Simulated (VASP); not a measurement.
# Cs2Se (P-3m1): band edges, masses and strain, part 4 of 11

The runs below take Cs2Se at its given cell and follow the band edges through several levels. The start is a computed cell from the Materials Project.

VASP 6.6.1, plane waves and PAW; the level of theory is named at each step.

So far, least gap on mesh and path (eV): step 3 (bands on a dense mesh, LDA) 1.07; step 5 (bands with spin-orbit coupling, LDA, spin-orbit coupling) 1.03.

## (7) Dielectric tensor, Born charges and zone-centre modes

This step: LDA; plane waves and PAW (Cs_sv, Se) (VASP 6.6.1).

Perturbation theory gives the screening, the Born charges and the zone-centre modes; it wants a tight threshold.

Contents of INCAR:

```
SYSTEM = Cs2Se
PREC = Accurate
ENCUT = 400
EDIFF = 1E-08
NELM = 100
ISMEAR = 0
SIGMA = 0.02
LREAL = .FALSE.
ALGO = Normal
GGA = CA
NBANDS = 18
LORBIT = 11
LWAVE = .FALSE.
LCHARG = .FALSE.
KPAR = 4
IBRION = 8
LEPSILON = .TRUE.
```

Contents of POSCAR:

```
Cs2Se
1.0
    5.5050069140      0.0000000000      0.0000000000
   -2.7525034570      4.7674758360      0.0000000000
    0.0000000000      0.0000000000      6.6264140000
Cs Se
2 1
Direct
    0.6666666670      0.3333333330      0.7857068537
    0.3333333330      0.6666666670      0.2142931463
    0.0000000000      0.0000000000      0.0000000000
```

Contents of KPOINTS:

```
Automatic mesh
0
Gamma
8 8 6
0 0 0
```

PAW data sets: Cs_sv and Se (LDA family, release 64).

Started as:

```sh
> mpirun -np 4 vasp_std
```

The log of the run:

```text
[... set-up lines as in an earlier step ...]
 entering main loop
       N       E                     dE             d eps       ncg     rms          rms(c)
DAV:   1     0.139268312147E+03    0.13927E+03   -0.79405E+03  1800   0.850E+02
DAV:   2     0.298091949449E+01   -0.13629E+03   -0.13333E+03  2326   0.176E+02
DAV:   3    -0.108321750118E+02   -0.13813E+02   -0.13795E+02  1974   0.607E+01
DAV:   4    -0.110256003588E+02   -0.19343E+00   -0.19338E+00  2680   0.873E+00
DAV:   5    -0.110269469679E+02   -0.13466E-02   -0.13465E-02  2232   0.658E-01    0.376E+00
DAV:   6    -0.939316391436E+01    0.16338E+01   -0.37881E+00  1908   0.590E+00    0.196E+00
DAV:   7    -0.912734799898E+01    0.26582E+00   -0.14349E+00  2296   0.377E+00    0.115E+00
DAV:   8    -0.910860357960E+01    0.18744E-01   -0.20956E-01  2026   0.166E+00    0.391E-01
DAV:   9    -0.910219522262E+01    0.64084E-02   -0.28523E-01  2076   0.168E+00    0.445E-01
DAV:  10    -0.909472217029E+01    0.74731E-02   -0.27059E-02  1966   0.648E-01    0.154E-01
DAV:  11    -0.909463445851E+01    0.87712E-04   -0.21867E-02  1990   0.401E-01    0.790E-02
DAV:  12    -0.909420872141E+01    0.42574E-03   -0.35367E-03  1960   0.215E-01    0.130E-02
DAV:  13    -0.909423212831E+01   -0.23407E-04   -0.23429E-04  2310   0.600E-02    0.103E-02
DAV:  14    -0.909423102170E+01    0.11066E-05   -0.70674E-06  2338   0.120E-02    0.383E-03
DAV:  15    -0.909423028705E+01    0.73466E-06   -0.41789E-06  2052   0.690E-03    0.122E-03
DAV:  16    -0.909423030954E+01   -0.22491E-07   -0.62648E-07  2098   0.353E-03    0.693E-04
DAV:  17    -0.909423029624E+01    0.13294E-07   -0.64054E-08  2112   0.939E-04    0.482E-04
DAV:  18    -0.909423029775E+01   -0.15059E-08   -0.45027E-09  1558   0.343E-04
   1 F= -.90942303E+01 E0= -.90942303E+01  d E =-.374304E-19
 Linear response reoptimize wavefunctions to high precision
DAV:   1    -0.909423029659E+01    0.11610E-08   -0.32687E-09  1414   0.237E-04
DAV:   2    -0.909423029660E+01   -0.11141E-10   -0.37677E-10  1112   0.109E-04
 Linear response G [H, r] |phi>, progress :
  Direction:   1
       N       E                     dE             d eps       ncg     rms
RMM:   1    -0.991378241441E+02   -0.99138E+02    0.39312E+02  3634   0.832E+01
RMM:   2    -0.103910419870E+03   -0.47726E+01   -0.12772E+01  3353   0.175E+01
RMM:   3    -0.104128162777E+03   -0.21774E+00   -0.77660E-01  3253   0.284E+00
RMM:   4    -0.104139081436E+03   -0.10919E-01   -0.39488E-02  3476   0.658E-01
RMM:   5    -0.104139426569E+03   -0.34513E-03   -0.38918E-03  3538   0.148E-01
RMM:   6    -0.104139443738E+03   -0.17169E-04   -0.32960E-04  3586   0.375E-02
RMM:   7    -0.104139445745E+03   -0.20064E-05   -0.98647E-05  3553   0.140E-02
RMM:   8    -0.104139445947E+03   -0.20193E-06   -0.77711E-05  3313   0.751E-03
RMM:   9    -0.104139446572E+03   -0.62552E-06    0.15484E-05  3133   0.597E-03
RMM:  10    -0.104139446686E+03   -0.11438E-06   -0.55031E-04  3075   0.555E-03
RMM:  11    -0.104139446579E+03    0.10704E-06   -0.44445E-04  2932   0.544E-03
RMM:  12    -0.104139446624E+03   -0.44572E-07   -0.38560E-04  2873   0.541E-03
RMM:  13    -0.104139448844E+03   -0.22200E-05   -0.42695E-04  2804   0.540E-03
 Linear response G [H, r] |phi>, progress :
  Direction:   2
       N       E                     dE             d eps       ncg     rms
RMM:   1    -0.994729532774E+02   -0.99473E+02    0.38597E+02  3668   0.827E+01
RMM:   2    -0.104488833439E+03   -0.50159E+01   -0.11810E+01  3331   0.174E+01
RMM:   3    -0.104705180184E+03   -0.21635E+00   -0.65792E-01  3251   0.268E+00
RMM:   4    -0.104714228714E+03   -0.90485E-02   -0.35967E-02  3479   0.633E-01
RMM:   5    -0.104714527804E+03   -0.29909E-03   -0.34847E-03  3548   0.137E-01
RMM:   6    -0.104714536043E+03   -0.82387E-05   -0.28530E-04  3591   0.351E-02
RMM:   7    -0.104714536972E+03   -0.92908E-06   -0.66193E-05  3547   0.130E-02
RMM:   8    -0.104714537760E+03   -0.78764E-06   -0.37821E-05  3297   0.706E-03
RMM:   9    -0.104714537047E+03    0.71248E-06   -0.42171E-05  3118   0.566E-03
RMM:  10    -0.104714537274E+03   -0.22687E-06    0.10046E-05  3084   0.525E-03
RMM:  11    -0.104714536995E+03    0.27927E-06    0.22314E-04  2938   0.515E-03
RMM:  12    -0.104714536018E+03    0.97692E-06    0.18729E-04  2896   0.511E-03
RMM:  13    -0.104714536046E+03   -0.27442E-07    0.35462E-04  2829   0.510E-03
 Linear response G [H, r] |phi>, progress :
  Direction:   3
       N       E                     dE             d eps       ncg     rms
RMM:   1    -0.997434787375E+02   -0.99743E+02    0.33640E+02  3427   0.797E+01
RMM:   2    -0.104192216648E+03   -0.44487E+01   -0.96413E+00  3342   0.153E+01
RMM:   3    -0.104376621391E+03   -0.18440E+00   -0.67043E-01  3261   0.250E+00
RMM:   4    -0.104382302543E+03   -0.56812E-02   -0.44204E-02  3538   0.634E-01
RMM:   5    -0.104382518948E+03   -0.21640E-03   -0.35715E-03  3589   0.136E-01
RMM:   6    -0.104382537560E+03   -0.18613E-04   -0.35850E-04  3629   0.357E-02
RMM:   7    -0.104382537345E+03    0.21547E-06   -0.66656E-05  3551   0.119E-02
RMM:   8    -0.104382537155E+03    0.19008E-06   -0.69094E-05  3227   0.629E-03
RMM:   9    -0.104382537461E+03   -0.30630E-06   -0.65479E-05  3118   0.488E-03
RMM:  10    -0.104382537246E+03    0.21505E-06   -0.50801E-05  3016   0.452E-03
RMM:  11    -0.104382537477E+03   -0.23116E-06   -0.17992E-04  2860   0.444E-03
RMM:  12    -0.104382537266E+03    0.21110E-06   -0.21992E-04  2831   0.442E-03
RMM:  13    -0.104382537451E+03   -0.18483E-06   -0.17709E-04  2759   0.441E-03
 Linear response to external field (no local field effect), progress :
  Direction:   1
       N       E                     dE             d eps       ncg     rms          rms(c)
RMM:   1    -0.155742484567E+01   -0.15574E+01   -0.64655E+00  3815   0.408E+00
RMM:   2    -0.160981899250E+01   -0.52394E-01   -0.52389E-02  3384   0.835E-01
RMM:   3    -0.161006952990E+01   -0.25054E-03   -0.27354E-03  3269   0.119E-01
RMM:   4    -0.161013555058E+01   -0.66021E-04   -0.10602E-04  3383   0.188E-02
RMM:   5    -0.161013776784E+01   -0.22173E-05   -0.73971E-06  3424   0.415E-03
RMM:   6    -0.161013783101E+01   -0.63173E-07   -0.17171E-06  2727   0.124E-03
RMM:   7    -0.161013784159E+01   -0.10578E-07   -0.14320E-06  2447   0.680E-04
RMM:   8    -0.161013783035E+01    0.11238E-07   -0.12842E-06  2451   0.538E-04
RMM:   9    -0.161013783918E+01   -0.88271E-08   -0.13130E-06  2333   0.503E-04
RMM:  10    -0.161013782634E+01    0.12841E-07   -0.28338E-06  2251   0.500E-04
RMM:  11    -0.161013784993E+01   -0.23590E-07   -0.44319E-06  2240   0.499E-04
 change of polarisation eV/A/(eV/A) component  1 :     3.220     0.119     0.042
[...]
change of polarisation eV/A/(eV/A) component  2 :    -0.039     2.710     0.000
 dielectric tensor                  component  2 :    -0.041     3.820     0.000
 Linear response to external field, progress :
  Direction:   3
       N       E                     dE             d eps       ncg     rms          rms(c)
RMM:   1    -0.141544213234E+01   -0.14154E+01   -0.55247E+00  3797   0.389E+00
RMM:   2    -0.146262216435E+01   -0.47180E-01   -0.55283E-02  3364   0.821E-01    0.180E+00
RMM:   3    -0.112562987334E+01    0.33699E+00   -0.38532E-01  3255   0.227E+00    0.814E-01
RMM:   4    -0.106905148361E+01    0.56578E-01   -0.44471E-01  3528   0.218E+00    0.393E-01
RMM:   5    -0.110742675047E+01   -0.38375E-01   -0.46050E-02  3450   0.775E-01    0.102E-01
RMM:   6    -0.110990084001E+01   -0.24741E-02   -0.44562E-03  3283   0.172E-01    0.660E-02
RMM:   7    -0.111154198125E+01   -0.16411E-02   -0.80284E-04  3220   0.998E-02    0.208E-02
RMM:   8    -0.111407992050E+01   -0.25379E-02   -0.10728E-04  3408   0.329E-02    0.101E-02
RMM:   9    -0.111452652911E+01   -0.44661E-03    0.32186E-05  3274   0.176E-02    0.257E-03
RMM:  10    -0.111442032298E+01    0.10621E-03    0.86422E-06  3424   0.524E-03    0.106E-03
RMM:  11    -0.111437238945E+01    0.47934E-04    0.15402E-05  3277   0.265E-03    0.564E-04
RMM:  12    -0.111439421901E+01   -0.21830E-04    0.88148E-06  3493   0.825E-04    0.200E-04
RMM:  13    -0.111439312645E+01    0.10926E-05    0.59806E-06  3470   0.551E-04    0.427E-05
RMM:  14    -0.111439178164E+01    0.13448E-05    0.58457E-06  2942   0.308E-04    0.117E-05
RMM:  15    -0.111439082985E+01    0.95179E-06    0.19029E-06  2351   0.256E-04    0.613E-06
 change of polarisation eV/A/(eV/A) component  3 :    -0.003    -0.052     2.014
 dielectric tensor                  component  3 :    -0.003    -0.054     3.095
 Linear response DOF=           4
 Linear response progress:
  Degree of freedom:   1/  4
       N       E                     dE             d eps       ncg     rms          rms(c)
RMM:   1    -0.178644938823E+00   -0.17864E+00    0.11657E-01 13095   0.184E+00
RMM:   2    -0.179422658999E+00   -0.77772E-03   -0.28073E-03 11347   0.323E-01    0.248E-02
RMM:   3    -0.179436127881E+00   -0.13469E-04   -0.97057E-05 12968   0.505E-02    0.134E-02
RMM:   4    -0.179402076977E+00    0.34051E-04   -0.10222E-05 13527   0.162E-02    0.382E-03
RMM:   5    -0.179400213337E+00    0.18636E-05   -0.56396E-07 13656   0.364E-03    0.966E-04
RMM:   6    -0.179403154345E+00   -0.29410E-05   -0.13103E-07 13253   0.149E-03    0.210E-04
RMM:   7    -0.179402301706E+00    0.85264E-06   -0.28855E-08 13877   0.371E-04    0.533E-05
RMM:   8    -0.179402004556E+00    0.29715E-06   -0.86597E-08 13762   0.173E-04    0.204E-05
RMM:   9    -0.179402095010E+00   -0.90454E-07   -0.10155E-07 13839   0.124E-04    0.608E-06
RMM:  10    -0.179402120479E+00   -0.25469E-07   -0.48513E-08 14252   0.109E-04    0.209E-06
RMM:  11    -0.179402132230E+00   -0.11751E-07   -0.37323E-08 14184   0.104E-04    0.786E-07
RMM:  12    -0.179402128208E+00    0.40221E-08   -0.15145E-08 11984   0.102E-04    0.435E-07
 first order change of Fermi-energy  -0.67495E-03
 force on displaced ion       1 direction 1 :  -1.268   0.000  -0.000
 Born effective charge ion    1 direction 1 :   1.189   0.000  -0.000
 Linear response progress:
  Degree of freedom:   2/  4
       N       E                     dE             d eps       ncg     rms          rms(c)
RMM:   1    -0.188484565631E+00   -0.18848E+00    0.10422E-01  3313   0.180E+00
RMM:   2    -0.188835570345E+00   -0.35100E-03   -0.19534E-03  2920   0.276E-01    0.306E-02
RMM:   3    -0.188930964748E+00   -0.95394E-04   -0.78688E-05  3375   0.432E-02    0.160E-02
RMM:   4    -0.189017406924E+00   -0.86442E-04   -0.12997E-05  3446   0.166E-02    0.578E-03
RMM:   5    -0.189044656452E+00   -0.27250E-04   -0.81459E-07  3488   0.567E-03    0.140E-03
RMM:   6    -0.189045592220E+00   -0.93577E-06    0.15008E-08  3526   0.110E-03    0.771E-04
RMM:   7    -0.189043400665E+00    0.21916E-05   -0.96382E-08  3461   0.910E-04    0.175E-04
RMM:   8    -0.189043656778E+00   -0.25611E-06   -0.31463E-08  3416   0.345E-04    0.727E-05
RMM:   9    -0.189043348355E+00    0.30842E-06   -0.73062E-09  3506   0.197E-04    0.364E-05
RMM:  10    -0.189043387092E+00   -0.38737E-07   -0.85607E-09  3574   0.144E-04    0.784E-06
RMM:  11    -0.189043426841E+00   -0.39749E-07   -0.62104E-09  3598   0.114E-04    0.390E-06
RMM:  12    -0.189043444024E+00   -0.17183E-07   -0.15963E-08  3712   0.112E-04    0.119E-06
RMM:  13    -0.189043433095E+00    0.10929E-07   -0.23170E-08  3258   0.108E-04    0.575E-07
RMM:  14    -0.189043432321E+00    0.77361E-09   -0.11115E-08  3181   0.108E-04    0.188E-07
 first order change of Fermi-energy   0.50912E+00
 force on displaced ion       1 direction 3 :  -0.000   0.000  -0.986
 Born effective charge ion    1 direction 3 :   0.000   0.000   0.721
 Linear response progress:
  Degree of freedom:   3/  4
       N       E                     dE             d eps       ncg     rms          rms(c)
RMM:   1    -0.914823567166E-01   -0.91482E-01    0.69967E-02  8798   0.105E+00
RMM:   2    -0.903126862492E-01    0.11697E-02   -0.58029E-03  6885   0.227E-01    0.539E-02
RMM:   3    -0.904683416866E-01   -0.15566E-03   -0.51262E-04  7351   0.706E-02    0.316E-02
RMM:   4    -0.908294940651E-01   -0.36115E-03   -0.26022E-04  7108   0.556E-02    0.116E-02
RMM:   5    -0.907586110159E-01    0.70883E-04   -0.10379E-05  7229   0.117E-02    0.528E-03
RMM:   6    -0.907869546627E-01   -0.28344E-04   -0.19828E-06  7397   0.628E-03    0.161E-03
RMM:   7    -0.907806824179E-01    0.62722E-05   -0.12923E-07  7481   0.157E-03    0.487E-04
RMM:   8    -0.907775388594E-01    0.31436E-05   -0.34132E-08  7116   0.592E-04    0.285E-04
RMM:   9    -0.907791782324E-01   -0.16394E-05   -0.50043E-08  7595   0.289E-04    0.310E-05
RMM:  10    -0.907788230520E-01    0.35518E-06   -0.48690E-08  7873   0.117E-04    0.249E-05
RMM:  11    -0.907787940963E-01    0.28956E-07   -0.73386E-08  8099   0.795E-05    0.304E-06
RMM:  12    -0.907787536039E-01    0.40492E-07   -0.25994E-10  8006   0.667E-05    0.182E-06
RMM:  13    -0.907787627129E-01   -0.91090E-08   -0.42962E-09  7301   0.640E-05    0.996E-07
 first order change of Fermi-energy  -0.26231E-03
 force on displaced ion       3 direction 1 :  -2.082   0.000   0.000
 Born effective charge ion    3 direction 1 :  -2.377   0.000   0.000
 Linear response progress:
  Degree of freedom:   4/  4
       N       E                     dE             d eps       ncg     rms          rms(c)
RMM:   1    -0.942600371987E-01   -0.94260E-01    0.69976E-02  3656   0.104E+00
RMM:   2    -0.933187958484E-01    0.94124E-03   -0.44249E-03  3007   0.199E-01    0.478E-02
RMM:   3    -0.933948705821E-01   -0.76075E-04   -0.35555E-04  3308   0.592E-02    0.269E-02
RMM:   4    -0.936270522306E-01   -0.23218E-03   -0.37087E-04  3496   0.533E-02    0.129E-02
RMM:   5    -0.935047829982E-01    0.12227E-03   -0.16577E-05  3158   0.132E-02    0.488E-03
RMM:   6    -0.935087389259E-01   -0.39559E-05   -0.75696E-06  3485   0.804E-03    0.219E-03
RMM:   7    -0.935014368258E-01    0.73021E-05   -0.59868E-07  3165   0.255E-03    0.435E-04
RMM:   8    -0.934976214459E-01    0.38154E-05   -0.96490E-08  3291   0.955E-04    0.377E-04
RMM:   9    -0.934983307948E-01   -0.70935E-06   -0.20742E-08  3441   0.286E-04    0.434E-05
RMM:  10    -0.934987365429E-01   -0.40575E-06   -0.44200E-08  3485   0.114E-04    0.574E-05
RMM:  11    -0.934985122249E-01    0.22432E-06    0.45118E-08  3419   0.844E-05    0.649E-06
RMM:  12    -0.934985820386E-01   -0.69814E-07    0.12141E-07  3519   0.594E-05    0.318E-06
RMM:  13    -0.934985352842E-01    0.46754E-07    0.13641E-07  3241   0.517E-05    0.112E-06
RMM:  14    -0.934985386102E-01   -0.33260E-08    0.84789E-08  2752   0.489E-05    0.766E-07
 first order change of Fermi-energy   0.16744E-03
 force on displaced ion       3 direction 3 :  -0.000  -0.000  -1.390
 Born effective charge ion    3 direction 3 :  -0.000   0.000  -1.443
 Born effective charges drift removed
 Linear response finished
```

Run time: 8.8 min. Hardware: 4 MPI ranks of Intel Xeon Platinum 8488C (Sapphire Rapids), shared host; peak memory 3.8 GiB.

[end of part 4 of 11]

[Lines on the potential files, build, host, timing and source positions are cut from VASP's logs without a mark.]

[Logs are printed without paths, hosts, clocks, repeated set-up lines and the standing remarks that a program may print on its own settings, such as how far it seeks lower states.]

[Hosts, paths, dates, database ids (printed as entryN), source tags and the programs' standing remarks are cut or masked in the printed files.]

[In band tables of VASP the shares of atoms and orbitals are scaled to a sum of 1 inside the atoms' spheres.]

[Gaps and slopes under strain along one axis are those of the sampled path and mesh points; where strain splits equal valleys, another of them can be the edge.]
